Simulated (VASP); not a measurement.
# Cd3Ga (I4/mmm) in VASP: single point with PBEsol

Aim: the single point of Cd3Ga with PBEsol.

Program: VASP 6.6.1. These are calculated values, not measurements. Logs are shortened: lines on timing, memory, paths and dates and some standing lists are left out, and cuts for length are marked.

## Step 1: The cell of the first run

It takes space group I4/mmm (No. 139, tetragonal). The conventional cell has a = 4.382 Å, b = 4.382 Å, c = 8.760 Å, α = 90.00°, β = 90.00°, γ = 90.00°. Cd (site symmetry -4m2) has 8 Cd at 3.10 Å and 4 Ga at 3.10 Å within 4.1 Å. Cd (site symmetry 4/mmm) has 8 Cd at 3.10 Å and 4 Ga at 3.10 Å within 4.1 Å. Within 4.1 Å of Ga (site symmetry 4/mmm) lie 12 Cd at 3.10 Å.

## Step 2: Single point, PBEsol

File INCAR:

```
SYSTEM = Cd3Ga
PREC = Accurate
ENCUT = 520
EDIFF = 1E-7
ISMEAR = 1
SIGMA = 0.1
LREAL = .False.
LASPH = .True.
NELM = 80
ALGO = Normal
ISIF = 2
LWAVE = .False.
LCHARG = .False.
GGA = PS
NBANDS = 32
```

File KPOINTS:

```
Automatic mesh
0
Gamma
  8 8 8
  0 0 0
```

File POSCAR:

```
Cd3Ga
1.0
   -2.1908630000      2.1908630000      4.3802000000
    2.1908630000     -2.1908630000      4.3802000000
    2.1908630000      2.1908630000     -4.3802000000
Cd Ga
3 1
Direct
    0.7500000000      0.2500000000      0.5000000000
    0.2500000000      0.7500000000      0.5000000000
    0.5000000000      0.5000000000      0.0000000000
    0.0000000000      0.0000000000      0.0000000000
```

Potentials or basis: VASP PAW PBE potentials, release 64 (Cd, Ga_d).

Command:

```bash
cat potpaw_PBE.64/Cd/POTCAR potpaw_PBE.64/Ga_d/POTCAR > POTCAR
mpirun -np 1 vasp_std > vasp.out
```

OUTCAR:

```text
SYSTEM = Cd3Ga
   PREC = Accurate
   ENCUT = 520
   EDIFF = 1E-7
   ISMEAR = 1
   LREAL = .False.
   LASPH = .True.
   NELM = 80
   ISIF = 2
   GGA = PS

 ion  position               nearest neighbor table
   1  0.750  0.250  0.500-   3 3.10   4 3.10   3 3.10   4 3.10   3 3.10   4 3.10   3 3.10   4 3.10
                             2 3.10   2 3.10   2 3.10   2 3.10
   2  0.250  0.750  0.500-   4 3.10   3 3.10   3 3.10   4 3.10   3 3.10   4 3.10   4 3.10   3 3.10
                             1 3.10   1 3.10   1 3.10   1 3.10
   3  0.500  0.500  0.000-   2 3.10   1 3.10   1 3.10   2 3.10   1 3.10   2 3.10   2 3.10   1 3.10
                             4 3.10   4 3.10   4 3.10   4 3.10
   4  0.000  0.000  0.000-   1 3.10   2 3.10   1 3.10   2 3.10   1 3.10   2 3.10   1 3.10   2 3.10
                             3 3.10   3 3.10   3 3.10   3 3.10

  LATTYP: Found a body centered tetragonal cell.
 ALAT       =     4.3817260000
 C/A-ratio  =     1.9993034708

  Lattice vectors:

 A1 = (  -2.1908630000,   2.1908630000,   4.3802000000)
 A2 = (   2.1908630000,  -2.1908630000,   4.3802000000)
 A3 = (   2.1908630000,   2.1908630000,  -4.3802000000)

Analysis of symmetry for initial positions (statically):
=====================================================================
 Subroutine PRICEL returns:
 Original cell was already a primitive cell.

 Routine SETGRP: Setting up the symmetry group for a
 body centered tetragonal supercell.

 Subroutine GETGRP returns: Found 16 space group operations
 (whereof 16 operations were pure point group operations)
 out of a pool of 16 trial point group operations.

The static configuration has the point symmetry D_4h.

Analysis of symmetry for dynamics (positions and initial velocities):
=====================================================================
 Subroutine PRICEL returns:
 Original cell was already a primitive cell.

 Routine SETGRP: Setting up the symmetry group for a
 body centered tetragonal supercell.

 Subroutine GETGRP returns: Found 16 space group operations
 (whereof 16 operations were pure point group operations)
 out of a pool of 16 trial point group operations.

The dynamic configuration has the point symmetry D_4h.

 Subroutine INISYM returns: Found 16 space group operations
 (whereof 16 operations are pure point group operations),
 and found     1 'primitive' translations

----------------------------------------------------------------------------------------

                                     Primitive cell

  volume of cell :      84.0977

  direct lattice vectors                    reciprocal lattice vectors
    -2.190863000  2.190863000  4.380200000     0.000000000  0.228220569  0.114150039
     2.190863000 -2.190863000  4.380200000     0.228220569  0.000000000  0.114150039
     2.190863000  2.190863000 -4.380200000     0.228220569  0.228220569  0.000000000

  length of vectors
     5.365250545  5.365250545  5.365250545     0.255176134  0.255176134  0.322752624

  position of ions in fractional coordinates (direct lattice)
     0.750000000  0.250000000  0.500000000
     0.250000000  0.750000000  0.500000000
     0.500000000  0.500000000  0.000000000
     0.000000000  0.000000000  0.000000000

  ion indices of the primitive-cell ions
   primitive index   ion index
                 1           1
                 2           2
                 3           3
                 4           4

----------------------------------------------------------------------------------------

 KPOINTS: Automatic mesh

Automatic generation of k-mesh.
 Grid dimensions read from file:
 generate k-points for:    8    8    8

 Generating k-lattice:

  Cartesian coordinates                     Fractional coordinates (reciprocal lattice)
     0.000000000  0.028527571  0.014268755     0.125000000  0.000000000  0.000000000
     0.028527571  0.000000000  0.014268755     0.000000000  0.125000000  0.000000000
     0.028527571  0.028527571  0.000000000     0.000000000  0.000000000  0.125000000

  Length of vectors
     0.031897017  0.031897017  0.040344078

  Shift w.r.t. Gamma in fractional coordinates (k-lattice)
     0.000000000  0.000000000  0.000000000

 Subroutine IBZKPT returns following result:
 ===========================================

 Found     59 irreducible k-points:

 Following reciprocal coordinates:
            Coordinates               Weight
  0.000000  0.000000  0.000000      1.000000
  0.125000  0.000000 -0.000000      8.000000
  0.250000  0.000000 -0.000000      8.000000
  0.375000  0.000000 -0.000000      8.000000
  0.500000  0.000000 -0.000000      4.000000
  0.125000  0.125000 -0.000000      8.000000
[... 16 lines left out ...]
  0.250000  0.125000  0.125000     16.000000
  0.375000  0.125000  0.125000      8.000000
 [... further k-points ...]
   k-points           NKPTS =     59   k-points in BZ     NKDIM =     59   number of bands    NBANDS=     32
   number of dos      NEDOS =    301   number of ions     NIONS =      4
   total plane-waves  NPLWV =  64000
   dimension x,y,z NGX =    40 NGY =   40 NGZ =   40
   dimension x,y,z NGXF=    80 NGYF=   80 NGZF=   80
   ions per type =               3   1
   NGX,Y,Z   is equivalent  to a cutoff of  12.39, 12.39, 12.39 a.u.
   NGXF,Y,Z  is equivalent  to a cutoff of  24.79, 24.79, 24.79 a.u.
 SYSTEM =  Cd3Ga
   PREC   = accura    normal or accurate (medium, high low for compatibility)
   ISTART =      0    job   : 0-new  1-cont  2-samecut
   ICHARG =      2    charge: 1-file 2-atom 10-const
   ISPIN  =      1    spin polarized calculation?
   LNONCOLLINEAR =      F non collinear calculations
   LSORBIT =      F    spin-orbit coupling
   LASPH  =      T    aspherical Exc in radial PAW
   ENCUT  =  520.0 eV  38.22 Ry    6.18 a.u.   9.98  9.98  9.98*2*pi/ulx,y,z
   NELM   =     80;   NELMIN=  2; NELMDL= -5     # of ELM steps
   EDIFF  = 0.1E-06   stopping-criterion for ELM
   LREAL  =      F    real-space projection
   EDIFFG = 0.1E-05   stopping-criterion for IOM
   NSW    =      0    number of steps for IOM
   IBRION =     -1    ionic relax: 0-MD 1-quasi-New 2-CG
   NFREE  =      0    steps in history (QN), initial steepest desc. (CG)
   ISIF   =      2    stress and relaxation
   ISYM   =      2    0-nonsym 1-usesym 2-fastsym
   POTIM  = 0.5000    time-step for ionic-motion
   TEBEG  =    0.0;   TEEND  =   0.0 temperature during run
   PSTRESS=    0.0 pullay stress
   NELECT =      49.0000    total number of electrons
   NUPDOWN=      -1.0000    fix difference up-down
   EMIN   =  10.00;   EMAX   =-10.00  energy-range for DOS
   EFERMI =   0.00;   METHOD = LEGACY
   ISMEAR =     1;   SIGMA  =   0.10  broadening in eV -4-tet -1-fermi 0-gaus
   EFERMI_NEDOS =   21; number of points for ismear=-14 and -15
   IALGO  =     38    algorithm
   IMIX   =      4    mixing-type and parameters
     AMIX     =   0.40;   BMIX     =  1.00
     AMIX_MAG =   1.60;   BMIX_MAG =  1.00
  volume/ion in A,a.u.               =      21.02       141.88
  Fermi-wavevector in a.u.,A,eV,Ry     =   1.367347  2.583911 25.437966  1.869638
  Thomas-Fermi vector in A             =   2.493408
   LORBIT       =      0    0 simple, 1 ext, 2 COOP (PROOUT), +10 PAW based schemes
   GGA     = PS    functional components
   LHFCALC =     F    Hartree Fock is set to
   AEXX    =    0.0000 exact exchange contribution
   IVDW    =     0    specifies the selected vdW correction
   LEPSILON=     F    determine dielectric tensor
   LRPA    =     F    only Hartree local field effects (RPA)
 non-spin polarized calculation
 Methfessel and Paxton  Order N= 1 SIGMA  =   0.10
  energy-cutoff  :      520.00
  volume of cell :       84.10
 maximum number of plane-waves:      2328
   NGX = 19   NGY = 19   NGZ = 19

 number of electron      48.9999987 magnetization

 Free energy of the ion-electron system (eV)
  ---------------------------------------------------
  ext. energy  EPLUGINS =         0.00000000
  ---------------------------------------------------
  free energy    TOTEN  =        -6.75141287 eV

  energy without entropy =       -6.75019944  energy(sigma->0) =       -6.75100840

 E-fermi :   3.3009     XC(G=0): -11.1777

 val. band max:        3.2958354869   @ k =  -0.1250  -0.2500   0.1250
 cond. band min:       3.3575178697   @ k =   0.1250   0.0000  -0.0000
 fundamental gap:      0.0616823828
 Fermi energy:         3.3008587734

 k-point     1 :       0.0000    0.0000    0.0000
  band No.  band energies     occupation
      1     -11.5043      2.00000
      2     -11.5021      2.00000
      3     -11.5021      2.00000
      4     -11.4979      2.00000
      5     -11.4972      2.00000
      6      -6.2541      2.00000
[... 24 lines left out ...]
     31       6.5717      0.00000
     32       9.6902      0.00000

 k-point     2 :       0.1250    0.0000   -0.0000
  band No.  band energies     occupation
      1     -11.5033      2.00000
      2     -11.5027      2.00000
      3     -11.5022      2.00000
      4     -11.4971      2.00000
      5     -11.4957      2.00000
      6      -6.2137      2.00000
[... 24 lines left out ...]
     31       8.1598      0.00000
     32       9.0099      0.00000

 k-point     3 :       0.2500    0.0000   -0.0000
  band No.  band energies     occupation
      1     -11.5041      2.00000
      2     -11.5023      2.00000
      3     -11.5017      2.00000
      4     -11.4954      2.00000
      5     -11.4916      2.00000
      6      -6.1572      2.00000
[... 24 lines left out ...]
     31       7.9502      0.00000
     32       9.2578      0.00000

 k-point     4 :       0.3750    0.0000   -0.0000
  band No.  band energies     occupation
      1     -11.5055      2.00000
      2     -11.5024      2.00000
      3     -11.5004      2.00000
      4     -11.4937      2.00000
      5     -11.4870      2.00000
      6      -6.0911      2.00000
[... 24 lines left out ...]
     31       8.6931      0.00000
     32      10.9337      0.00000

 k-point     5 :       0.5000    0.0000   -0.0000
  band No.  band energies     occupation
      1     -11.5061      2.00000
      2     -11.5024      2.00000
      3     -11.4999      2.00000
      4     -11.4930      2.00000
      5     -11.4851      2.00000
      6      -6.0527      2.00000
[... 584 lines left out ...]
     31      13.1661      0.00000
     32      13.9871      0.00000

 k-point    22 :       0.1250    0.1250    0.1250
  band No.  band energies     occupation
      1     -11.5056      2.00000
      2     -11.5027      2.00000
      3     -11.4999      2.00000
      4     -11.4957      2.00000
      5     -11.4874      2.00000
      6      -6.2114      2.00000
[... 24 lines left out ...]
     31      10.4067      0.00000
     32      10.9142      0.00000

 k-point    23 :       0.2500    0.1250    0.1250
  band No.  band energies     occupation
      1     -11.5062      2.00000
      2     -11.5038      2.00000
      3     -11.4991      2.00000
      4     -11.4963      2.00000
      5     -11.4839      2.00000
      6      -6.2366      2.00000
[... 24 lines left out ...]
     31      10.7896      0.00000
     32      11.6602      0.00000

 k-point    24 :       0.3750    0.1250    0.1250
  band No.  band energies     occupation
      1     -11.5063      2.00000
      2     -11.5045      2.00000
      3     -11.4984      2.00000
      4     -11.4971      2.00000
      5     -11.4823      2.00000
      6      -6.2282      2.00000
[... 24 lines left out ...]
     31      10.7076      0.00000
     32      10.8158      0.00000

 [... further k-points ...]

------------------------ aborting loop because EDIFF is reached ----------------------------------------

  FORCE on cell =-STRESS in cart. coord.  units (eV):
  Direction    XX          YY          ZZ          XY          YZ          ZX
  --------------------------------------------------------------------------------------
  -------------------------------------------------------------------------------------
  Total       -0.5635236     -0.5635236     -1.3192387      0.0000000      0.0000000      0.0000000
  in kB      -10.7358963    -10.7358963    -25.1333036      0.0000000      0.0000000      0.0000000
  external PRESSURE =     -15.5350321 kB  Pullay stress =       0.0000000 kB

 VOLUME and BASIS-vectors are now :
 -----------------------------------------------------------------------------
  energy-cutoff  :      520.00
  volume of cell :       84.10
      direct lattice vectors                 reciprocal lattice vectors
    -2.190863000  2.190863000  4.380200000     0.000000000  0.228220569  0.114150039
     2.190863000 -2.190863000  4.380200000     0.228220569  0.000000000  0.114150039
     2.190863000  2.190863000 -4.380200000     0.228220569  0.228220569  0.000000000

 POSITION                                       TOTAL-FORCE (eV/Angst)
 -----------------------------------------------------------------------------------
      0.00000      2.19086      2.19010         0.000000     -0.000000     -0.000000
      2.19086      0.00000      2.19010        -0.000000      0.000000     -0.000000
      0.00000      0.00000      4.38020        -0.000000      0.000000      0.000000
      0.00000      0.00000      0.00000        -0.000000      0.000000      0.000000
 -----------------------------------------------------------------------------------
    total drift:                               -0.000000     -0.000000      0.000000

  FREE ENERGIE OF THE ION-ELECTRON SYSTEM (eV)
  ---------------------------------------------------
  free  energy   TOTEN  =        -6.7514128743 eV

  energy  without entropy=       -6.7501994400  energy(sigma->0) =       -6.75100840
```

Run time: 2.1 min. Hardware: 1 thread of Intel Xeon Platinum 8259CL at 2.50GHz (Skylake/Cascade Lake), shared host; peak memory 0.32 GiB.

What came out:

```
Free energy : -6.7514 eV
Pressure    : -1.6 GPa
```

Stress tensor (GPa, compression positive):
```
-1.07  0.00  0.00
 0.00 -1.07  0.00
 0.00  0.00 -2.51
```

Caveat: the PAW data sets were made with another functional, which shifts forces and pressure a little.
